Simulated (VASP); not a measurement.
# A VASP study of In2Ni3Se2 (rev-vdW-DF2 + U): structure first, properties next, part 2 of 7

Aim: relax In2Ni3Se2, then compute properties on the relaxed cell. The start is a computed cell from the Materials Project.

VASP 6.6.1; rev-vdW-DF2, DFT+U (Ni d 3 eV), spin-polarised from a ferromagnetic start; plane waves and PAW (In_d, Ni, Se).

So far: Starting point; Relaxing cell and atoms (rev-vdW-DF2 + U).

### Step 2. Relaxing cell and atoms (rev-vdW-DF2 + U) (continued)

From OUTCAR (step 2):

```text
ion  position               nearest neighbor table
   1  0.000  0.000  0.000-   3 2.83   3 2.83   5 2.83   4 2.83   4 2.83   5 2.83   7 3.21   6 3.21
                             7 3.21   6 3.21   7 3.21   6 3.21   2 3.92   2 3.92   2 3.92   2 3.92
   2  0.500  0.500  0.500-   4 2.71   5 2.71   5 2.71   4 2.71   3 2.71   3 2.71   6 3.07   7 3.07
                             1 3.92   1 3.92   1 3.92   1 3.92   1 3.92   1 3.92
   3  0.000  0.000  0.500-   6 2.27   7 2.27   4 2.71   5 2.71   4 2.71   5 2.71   2 2.71   2 2.71
                             1 2.83   1 2.83
   4  0.000  0.500  0.000-   6 2.27   7 2.27   2 2.71   3 2.71   3 2.71   2 2.71   5 2.71   5 2.71
                             1 2.83   1 2.83
   5  0.500  0.000  0.000-   6 2.27   7 2.27   2 2.71   3 2.71   2 2.71   3 2.71   4 2.71   4 2.71
                             1 2.83   1 2.83
   6  0.283  0.283  0.283-   4 2.27   5 2.27   3 2.27   2 3.07   1 3.21   1 3.21   1 3.21
   7  0.717  0.717  0.717-   4 2.27   5 2.27   3 2.27   2 3.07   1 3.21   1 3.21   1 3.21

  LATTYP: Found a trigonal (rhomboedric) cell.
 ALAT       =     5.6610174529
 COS(alpha) =     0.5416406948

 Subroutine GETGRP returns: Found 12 space group operations
 (whereof 12 operations were pure point group operations)

The static configuration has the point symmetry D_3d.

 Found     19 irreducible k-points:

   k-points           NKPTS =     19   k-points in BZ     NKDIM =     19   number of bands    NBANDS=     47

   dimension x,y,z NGX =    40 NGY =   40 NGZ =   40
   dimension x,y,z NGXF=    80 NGYF=   80 NGZF=   80

   ENCUT  =  400.0 eV  29.40 Ry    5.42 a.u.   9.23  9.23  9.23*2*pi/ulx,y,z

   NELECT =      68.0000    total number of electrons

 k-points in reciprocal lattice and weights: Automatic mesh
   0.00000000  0.00000000  0.00000000       0.008
   0.20000000 -0.00000000  0.00000000       0.048
   0.40000000  0.00000000  0.00000000       0.048
   0.20000000  0.20000000  0.00000000       0.048
   0.40000000  0.20000000  0.00000000       0.096
  -0.40000000  0.20000000  0.00000000       0.096
  -0.20000000  0.20000000  0.00000000       0.048
   0.40000000  0.40000000  0.00000000       0.048
  -0.40000000  0.40000000  0.00000000       0.048
[...]
0.40000000  0.40000000  0.40000000       0.016
  -0.40000000  0.40000000  0.40000000       0.048

atom =   3  type =  2  l = 2

 onsite density matrix

spin component  1

  0.8849 -0.0000  0.0000  0.0103  0.0000
 -0.0000  0.7882 -0.0521 -0.0000  0.0386
  0.0000 -0.0521  0.8599 -0.0000  0.0403
  0.0103 -0.0000 -0.0000  0.9187 -0.0000
  0.0000  0.0386  0.0403 -0.0000  0.8790

spin component  2

  0.8849 -0.0000  0.0000  0.0103  0.0000
 -0.0000  0.7882 -0.0522 -0.0000  0.0387
  0.0000 -0.0522  0.8597 -0.0000  0.0404
  0.0103 -0.0000 -0.0000  0.9187 -0.0000
  0.0000  0.0387  0.0404 -0.0000  0.8790

 occupancies and eigenvectors

  o =  0.7401  v =  0.0000  0.0000  0.0000  0.0000  0.0000  0.0000  0.8039  0.4726 -0.0000 -0.3612      0.0000  0.0000  0.0000  0.0000  0.0000  0.0000  0.0000  0.0000  0.0000  0.0000
  o =  0.7403  v =  0.0000  0.8042  0.4721 -0.0000 -0.3611  0.0000  0.0000  0.0000  0.0000  0.0000      0.0000  0.0000  0.0000  0.0000  0.0000  0.0000  0.0000  0.0000  0.0000  0.0000
  o =  0.8759  v =  0.0000  0.0000  0.0000  0.0000  0.0000  0.0000  0.5942 -0.6096  0.0000  0.5247      0.0000  0.0000  0.0000  0.0000  0.0000  0.0000  0.0000  0.0000  0.0000  0.0000
  o =  0.8759  v =  0.0000  0.5937 -0.6096  0.0000  0.5252  0.0000  0.0000  0.0000  0.0000  0.0000      0.0000  0.0000  0.0000  0.0000  0.0000  0.0000  0.0000  0.0000  0.0000  0.0000
  o =  0.8820  v = -0.9628  0.0000  0.0000  0.2703  0.0000  0.0000  0.0000  0.0000  0.0000  0.0000      0.0000  0.0000  0.0000  0.0000  0.0000  0.0000  0.0000  0.0000  0.0000  0.0000
  o =  0.8820  v =  0.0000  0.0000  0.0000  0.0000  0.0000 -0.9628  0.0000  0.0000  0.2702  0.0000      0.0000  0.0000  0.0000  0.0000  0.0000  0.0000  0.0000  0.0000  0.0000  0.0000
  o =  0.9109  v =  0.0000  0.0000  0.0000  0.0000  0.0000  0.0000 -0.0278  0.6364 -0.0000  0.7709      0.0000  0.0000  0.0000  0.0000  0.0000  0.0000  0.0000  0.0000  0.0000  0.0000
  o =  0.9109  v =  0.0000 -0.0278  0.6368 -0.0000  0.7705  0.0000  0.0000  0.0000  0.0000  0.0000      0.0000  0.0000  0.0000  0.0000  0.0000  0.0000  0.0000  0.0000  0.0000  0.0000
  o =  0.9216  v =  0.0000  0.0000  0.0000  0.0000  0.0000  0.2702  0.0000  0.0000  0.9628  0.0000      0.0000  0.0000  0.0000  0.0000  0.0000  0.0000  0.0000  0.0000  0.0000  0.0000
  o =  0.9216  v =  0.2703  0.0000  0.0000  0.9628  0.0000  0.0000  0.0000  0.0000  0.0000  0.0000      0.0000  0.0000  0.0000  0.0000  0.0000  0.0000  0.0000  0.0000  0.0000  0.0000

atom =   4  type =  2  l = 2

 onsite density matrix

spin component  1

  0.8805 -0.0123  0.0349  0.0315  0.0025
 -0.0123  0.8861  0.0260  0.0565  0.0174
  0.0349  0.0260  0.8599 -0.0451 -0.0201
  0.0315  0.0565 -0.0451  0.8208 -0.0123
  0.0025  0.0174 -0.0201 -0.0123  0.8834

spin component  2

  0.8804 -0.0123  0.0349  0.0316  0.0026
 -0.0123  0.8861  0.0261  0.0565  0.0174
  0.0349  0.0261  0.8597 -0.0452 -0.0202
  0.0316  0.0565 -0.0452  0.8208 -0.0123
  0.0026  0.0174 -0.0202 -0.0123  0.8834

 occupancies and eigenvectors

  o =  0.7401  v =  0.0000  0.0000  0.0000  0.0000  0.0000 -0.3128 -0.4019  0.4726  0.6962  0.1806      0.0000  0.0000  0.0000  0.0000  0.0000  0.0000  0.0000  0.0000  0.0000  0.0000
  o =  0.7403  v = -0.3127 -0.4021  0.4721  0.6965  0.1806  0.0000  0.0000  0.0000  0.0000  0.0000      0.0000  0.0000  0.0000  0.0000  0.0000  0.0000  0.0000  0.0000  0.0000  0.0000
  o =  0.8759  v =  0.0000  0.0000  0.0000  0.0000  0.0000  0.4544 -0.2971 -0.6096  0.5146 -0.2624      0.0000  0.0000  0.0000  0.0000  0.0000  0.0000  0.0000  0.0000  0.0000  0.0000
  o =  0.8759  v =  0.4549 -0.2969 -0.6096  0.5142 -0.2626  0.0000  0.0000  0.0000  0.0000  0.0000      0.0000  0.0000  0.0000  0.0000  0.0000  0.0000  0.0000  0.0000  0.0000  0.0000
  o =  0.8820  v =  0.4814 -0.2341 -0.0000 -0.1351  0.8338  0.0000  0.0000  0.0000  0.0000  0.0000      0.0000  0.0000  0.0000  0.0000  0.0000  0.0000  0.0000  0.0000  0.0000  0.0000
  o =  0.8820  v =  0.0000  0.0000  0.0000  0.0000  0.0000  0.4814 -0.2340 -0.0000 -0.1351  0.8338      0.0000  0.0000  0.0000  0.0000  0.0000  0.0000  0.0000  0.0000  0.0000  0.0000
  o =  0.9109  v =  0.0000  0.0000  0.0000  0.0000  0.0000 -0.6676 -0.0139 -0.6364  0.0241  0.3854      0.0000  0.0000  0.0000  0.0000  0.0000  0.0000  0.0000  0.0000  0.0000  0.0000
[...]
0.0123  0.8861  0.0260 -0.0565  0.0174
 -0.0349  0.0260  0.8599  0.0451 -0.0201
  0.0315 -0.0565  0.0451  0.8208  0.0123
 -0.0025  0.0174 -0.0201  0.0123  0.8834

spin component  2

  0.8804  0.0123 -0.0349  0.0316 -0.0026
  0.0123  0.8861  0.0261 -0.0565  0.0174
 -0.0349  0.0261  0.8597  0.0452 -0.0202
  0.0316 -0.0565  0.0452  0.8208  0.0123
 -0.0026  0.0174 -0.0202  0.0123  0.8834

 occupancies and eigenvectors

  o =  0.7401  v =  0.0000  0.0000  0.0000  0.0000  0.0000  0.3128 -0.4019  0.4726 -0.6962  0.1806      0.0000  0.0000  0.0000  0.0000  0.0000  0.0000  0.0000  0.0000  0.0000  0.0000
  o =  0.7403  v =  0.3127 -0.4021  0.4721 -0.6965  0.1806  0.0000  0.0000  0.0000  0.0000  0.0000      0.0000  0.0000  0.0000  0.0000  0.0000  0.0000  0.0000  0.0000  0.0000  0.0000
  o =  0.8759  v =  0.0000  0.0000  0.0000  0.0000  0.0000 -0.4544 -0.2971 -0.6096 -0.5146 -0.2624      0.0000  0.0000  0.0000  0.0000  0.0000  0.0000  0.0000  0.0000  0.0000  0.0000
  o =  0.8759  v = -0.4549 -0.2969 -0.6096 -0.5142 -0.2626  0.0000  0.0000  0.0000  0.0000  0.0000      0.0000  0.0000  0.0000  0.0000  0.0000  0.0000  0.0000  0.0000  0.0000  0.0000
  o =  0.8820  v = -0.4814 -0.2341 -0.0000  0.1351  0.8338  0.0000  0.0000  0.0000  0.0000  0.0000      0.0000  0.0000  0.0000  0.0000  0.0000  0.0000  0.0000  0.0000  0.0000  0.0000
  o =  0.8820  v =  0.0000  0.0000  0.0000  0.0000  0.0000 -0.4814 -0.2340 -0.0000  0.1351  0.8338      0.0000  0.0000  0.0000  0.0000  0.0000  0.0000  0.0000  0.0000  0.0000  0.0000
  o =  0.9109  v =  0.0000  0.0000  0.0000  0.0000  0.0000 -0.6676  0.0139  0.6364  0.0241 -0.3854      0.0000  0.0000  0.0000  0.0000  0.0000  0.0000  0.0000  0.0000  0.0000  0.0000
  o =  0.9109  v = -0.6673  0.0139  0.6368  0.0241 -0.3853  0.0000  0.0000  0.0000  0.0000  0.0000      0.0000  0.0000  0.0000  0.0000  0.0000  0.0000  0.0000  0.0000  0.0000  0.0000
  o =  0.9216  v =  0.0000  0.0000  0.0000  0.0000  0.0000 -0.1351  0.8338  0.0000 -0.4814  0.2340      0.0000  0.0000  0.0000  0.0000  0.0000  0.0000  0.0000  0.0000  0.0000  0.0000
  o =  0.9216  v = -0.1351  0.8338  0.0000 -0.4814  0.2341  0.0000  0.0000  0.0000  0.0000  0.0000      0.0000  0.0000  0.0000  0.0000  0.0000  0.0000  0.0000  0.0000  0.0000  0.0000

 average (electrostatic) potential at core
       1 -93.5114       2 -93.3567       3 -82.5156       4 -82.5156       5 -82.5156
       6 -51.1511       7 -51.1511

 E-fermi :   7.7713

 spin component 1
 k-point     1 :       0.0000    0.0000    0.0000
  band No.  band energies     occupation
    ...
     32       6.5191      1.00000
     33       6.5191      1.00000
     34       6.9557      1.00000
     35       7.3048      1.00000
     36       7.3048      1.00000
     37       7.7718      0.49472
     38       8.2397      0.00000
     39      11.6214      0.00000
     40      11.6214      0.00000
     41      13.0279      0.00000
    ...

 k-point     2 :       0.2000   -0.0000    0.0000
  band No.  band energies     occupation
    ...
     31       6.1821      1.00000
     32       6.4797      1.00000
     33       6.8544      1.00000
     34       7.3069      1.00000
     35       7.5738      1.00000
     36       7.9246      0.00001
     37       8.5018      0.00000
     38       9.5488      0.00000
     39      11.7461      0.00000
     40      11.8634      0.00000
    ...

 k-point     3 :       0.4000    0.0000    0.0000
  band No.  band energies     occupation
    ...
     30       6.1344      1.00000
     31       6.2690      1.00000
     32       6.3298      1.00000
     33       7.4141      1.00000
     34       7.5300      1.00000
     35       8.1649      0.00000
     36       8.9734      0.00000
     37       9.3326      0.00000
     38      10.5093      0.00000
     39      11.3099      0.00000
    ...

 k-point     4 :       0.2000    0.2000    0.0000
  band No.  band energies     occupation
    ...
     30       6.2091      1.00000
     31       6.3661      1.00000
     32       6.4367      1.00000
     33       6.6281      1.00000
     34       7.0188      1.00000
     35       8.0988      0.00000
     36       8.5526      0.00000
     37       8.6961      0.00000
     38       9.3877      0.00000
     39      11.2852      0.00000
    ...

 k-point     5 :       0.4000    0.2000    0.0000
  band No.  band energies     occupation
    ...
     30       6.2536      1.00000
     31       6.2984      1.00000
     32       6.4829      1.00000
     33       6.8917      1.00000
     34       7.2282      1.00000
     35       8.3846      0.00000
     36       9.4893      0.00000
     37       9.6198      0.00000
     38      10.0005      0.00000
     39      10.9551      0.00000
    ...

 k-point     6 :      -0.4000    0.2000    0.0000
  band No.  band energies     occupation
    ...
     29       6.0006      1.00000
     30       6.1396      1.00000
     31       6.3293      1.00000
     32       6.3834      1.00000
     33       6.9043      1.00000
     34       7.8029      0.18565
     35       8.0946      0.00000
     36       9.0986      0.00000
     37      10.1011      0.00000
     38      10.6459      0.00000
    ...

Total vdW correction in eV:     11.0384528

  Total        0.0108545      0.0108545     -0.0113766      0.0000000     -0.0000000     -0.0000000
  in kB        0.1460775      0.1460775     -0.1531035      0.0000000     -0.0000000     -0.0000000
  external PRESSURE =       0.0463505 kB  Pullay stress =       0.0000000 kB

  energy-cutoff  :      400.00
  volume of cell :      119.05
      direct lattice vectors                 reciprocal lattice vectors
     2.694322268  1.555567687  4.734220609     0.185575425  0.107142022  0.070409337
    -2.694322268  1.555567687  4.734220609    -0.185575425  0.107142022  0.070409337
     0.000000000 -3.111135373  4.734220609     0.000000000 -0.214284043  0.070409337

 POSITION                                       TOTAL-FORCE (eV/Angst)
 -----------------------------------------------------------------------------------
     -0.00000      0.00000      0.00000         0.000000      0.000000      0.000000
      0.00000      0.00000      7.10133        -0.000000      0.000000      0.000000
      0.00000     -1.55557      2.36711         0.000000      0.000000      0.000000
     -1.34716      0.77778      2.36711         0.000000      0.000000      0.000000
      1.34716      0.77778      2.36711        -0.000000      0.000000      0.000000
      0.00000      0.00000      4.01552        -0.000000     -0.000000     -0.000536
      0.00000      0.00000     10.18714         0.000000      0.000000      0.000536
 -----------------------------------------------------------------------------------
    total drift:                               -0.000000      0.000000     -0.000000

  FREE ENERGIE OF THE ION-ELECTRON SYSTEM (eV)
  ---------------------------------------------------
  free  energy   TOTEN  =       -10.2468681818 eV

  energy  without entropy=      -10.2436381692  energy(sigma->0) =      -10.24525318

Total vdW correction in eV:     11.0384216

 reached required accuracy - stopping structural energy minimisation

 total charge
# of ion       s       p       d       tot
------------------------------------------
    1        0.900   0.517   9.881  11.298
    2        0.938   0.579   9.882  11.400
    3        0.415   0.465   8.629   9.509
    4        0.415   0.465   8.629   9.509
    5        0.415   0.465   8.629   9.509
    6        1.468   2.342   0.082   3.893
    7        1.468   2.342   0.082   3.893
--------------------------------------------------
tot          6.020   7.175  45.814  59.010

 magnetization (x)
# of ion       s       p       d       tot
------------------------------------------
    1       -0.000   0.000  -0.000  -0.000
    2        0.000  -0.000   0.000   0.000
    3        0.000  -0.000   0.000   0.000
    4        0.000  -0.000   0.000   0.000
    5        0.000  -0.000   0.000   0.000
    6        0.000   0.000   0.000   0.000
    7        0.000   0.000   0.000   0.000
--------------------------------------------------
tot          0.000  -0.000   0.001   0.001

[... 6 further parts left out ...]
```

CONTCAR:

```
In2Ni3Se2
   1.00000000000000
     2.6943222679820109    1.5555676867318928    4.7342206087323611
    -2.6943222679820109    1.5555676867318928    4.7342206087323611
     0.0000000000000000   -3.1111353733640130    4.7342206087322447
  In              Ni              Se
     2     3     2
Direct
     0.0000000000000000    0.0000000000000000    0.0000000000000000
     0.5000000000000000    0.5000000000000000    0.5000000000000000
     0.0000000000000000    0.0000000000000000    0.5000000000000000
     0.0000000000000000    0.5000000000000000    0.0000000000000000
     0.5000000000000000    0.0000000000000000    0.0000000000000000
     0.2827300092232880    0.2827300092232880    0.2827300092232879
     0.7172699907767122    0.7172699907767122    0.7172699907767122
```

The moments of the start collapse, so the state is non-magnetic; other starts or orders were not tried. The k-mesh is coarse for a metal. The PAW data sets were made with PBE, which is usual practice but a small mismatch for other functionals. The run keeps the 12 symmetry operations of its start, so it cannot find a distortion of lower symmetry.

Step by step:

```
step  energy less that of the first step (eV)  largest force (eV/Å)  pressure (GPa)  volume (Å³)
   1                                   0.0000                0.0513           -0.76       120.02
   2                                  -0.0019                0.1113            0.48       118.61
   3                                  -0.0026                0.0548            0.05       119.09
   4                                  -0.0033                0.0103            0.04       118.99
   5                                  -0.0035                0.0227            0.02       118.92
   6                                  -0.0035                0.0246            0.02       118.92
   7                                  -0.0035                0.0274            0.05       118.91
   8                                  -0.0036                0.0207           -0.04       118.99
   9                                  -0.0036                0.0177            0.00       119.03
  10                                  -0.0036                0.0112           -0.09       119.11
  11                                  -0.0036                0.0145            0.00       119.07
  12                                  -0.0036                0.0131           -0.08       119.08
  13                                  -0.0036                0.0164            0.02       119.01
  14                                  -0.0036                0.0005            0.00       119.05
```

```
conventional cell, symmetrised  before   after  change
                         a (Å)   5.420   5.389  -0.6 %
                         b (Å)   5.420   5.389  -0.6 %
                         c (Å)  14.152  14.203  +0.4 %
              volume (Å³/atom)   17.15   17.01  -0.8 %
```

The relaxed structure:

```xyz
7
Lattice="2.6943 1.5556 4.7342 -2.6943 1.5556 4.7342 0.0000 -3.1111 4.7342" Properties=species:S:1:pos:R:3 pbc="T T T"
In    0.0000    0.0000    0.0000
In    0.0000    0.0000    7.1013
Ni    0.0000   -1.5556    2.3671
Ni   -1.3472    0.7778    2.3671
Ni    1.3472    0.7778    2.3671
Se    0.0000    0.0000    4.0155
Se    0.0000    0.0000   10.1871
```

This step gave:

```
electrons                                         : 68
bands                                             : 47
irreducible k points                              : 19
symmetry operations                               : 12
free energy (TOTEN)                               : -10.25 eV
energy at zero smearing                           : -10.25 eV
Fermi energy                                      : 7.771 eV
pressure                                          : 0.004635 GPa
moment of the cell, from the last line of the log : 0 μB
metallic                                          : yes
SCF cycles over all ionic steps                   : 99
```

The spin moment in the PAW sphere vanishes on all atoms.

It ends with a largest force of 0.001 eV/Å and a pressure of 0.00 GPa.

Measured cost of this study's runs, whether or not they are used above (VASP, rev-vdW-DF2+U, spin-polarised, In2Ni3Se2, 7 atoms, cutoff 400 eV), all on 4 MPI ranks of AMD EPYC 9R14 (Zen 4), shared host:

| run | k-mesh | wall time |
| --- | --- | --- |
| cell relaxation | 5×5×5 | 16 min |
| SCF | 5×5×5 | 75 s |
| SCF and bands | 5×5×5 | 5.5 min |
| SCF and DOS | 8×8×8 | 5.5 min |
| SCF and optical response | 8×8×8 | 8.4 min |
| finite displacements | 7×7×7 | 69 min |

[end of part 2 of 7]

[Lines on the potential files, build, host, timing and source positions are cut from VASP's logs without a mark.]

[Logs are printed without paths, hosts, clocks, repeated set-up lines and the standing remarks that a program may print on its own settings, such as how far it seeks lower states.]

[Hosts, paths, dates, database ids (printed as entryN), source tags and the programs' standing remarks are cut or masked in the printed files.]

[A measured line is paired with the nearest computed mode of its activity, which favours agreement.]

[In band tables of VASP the shares of atoms and orbitals are scaled to a sum of 1 inside the atoms' spheres.]
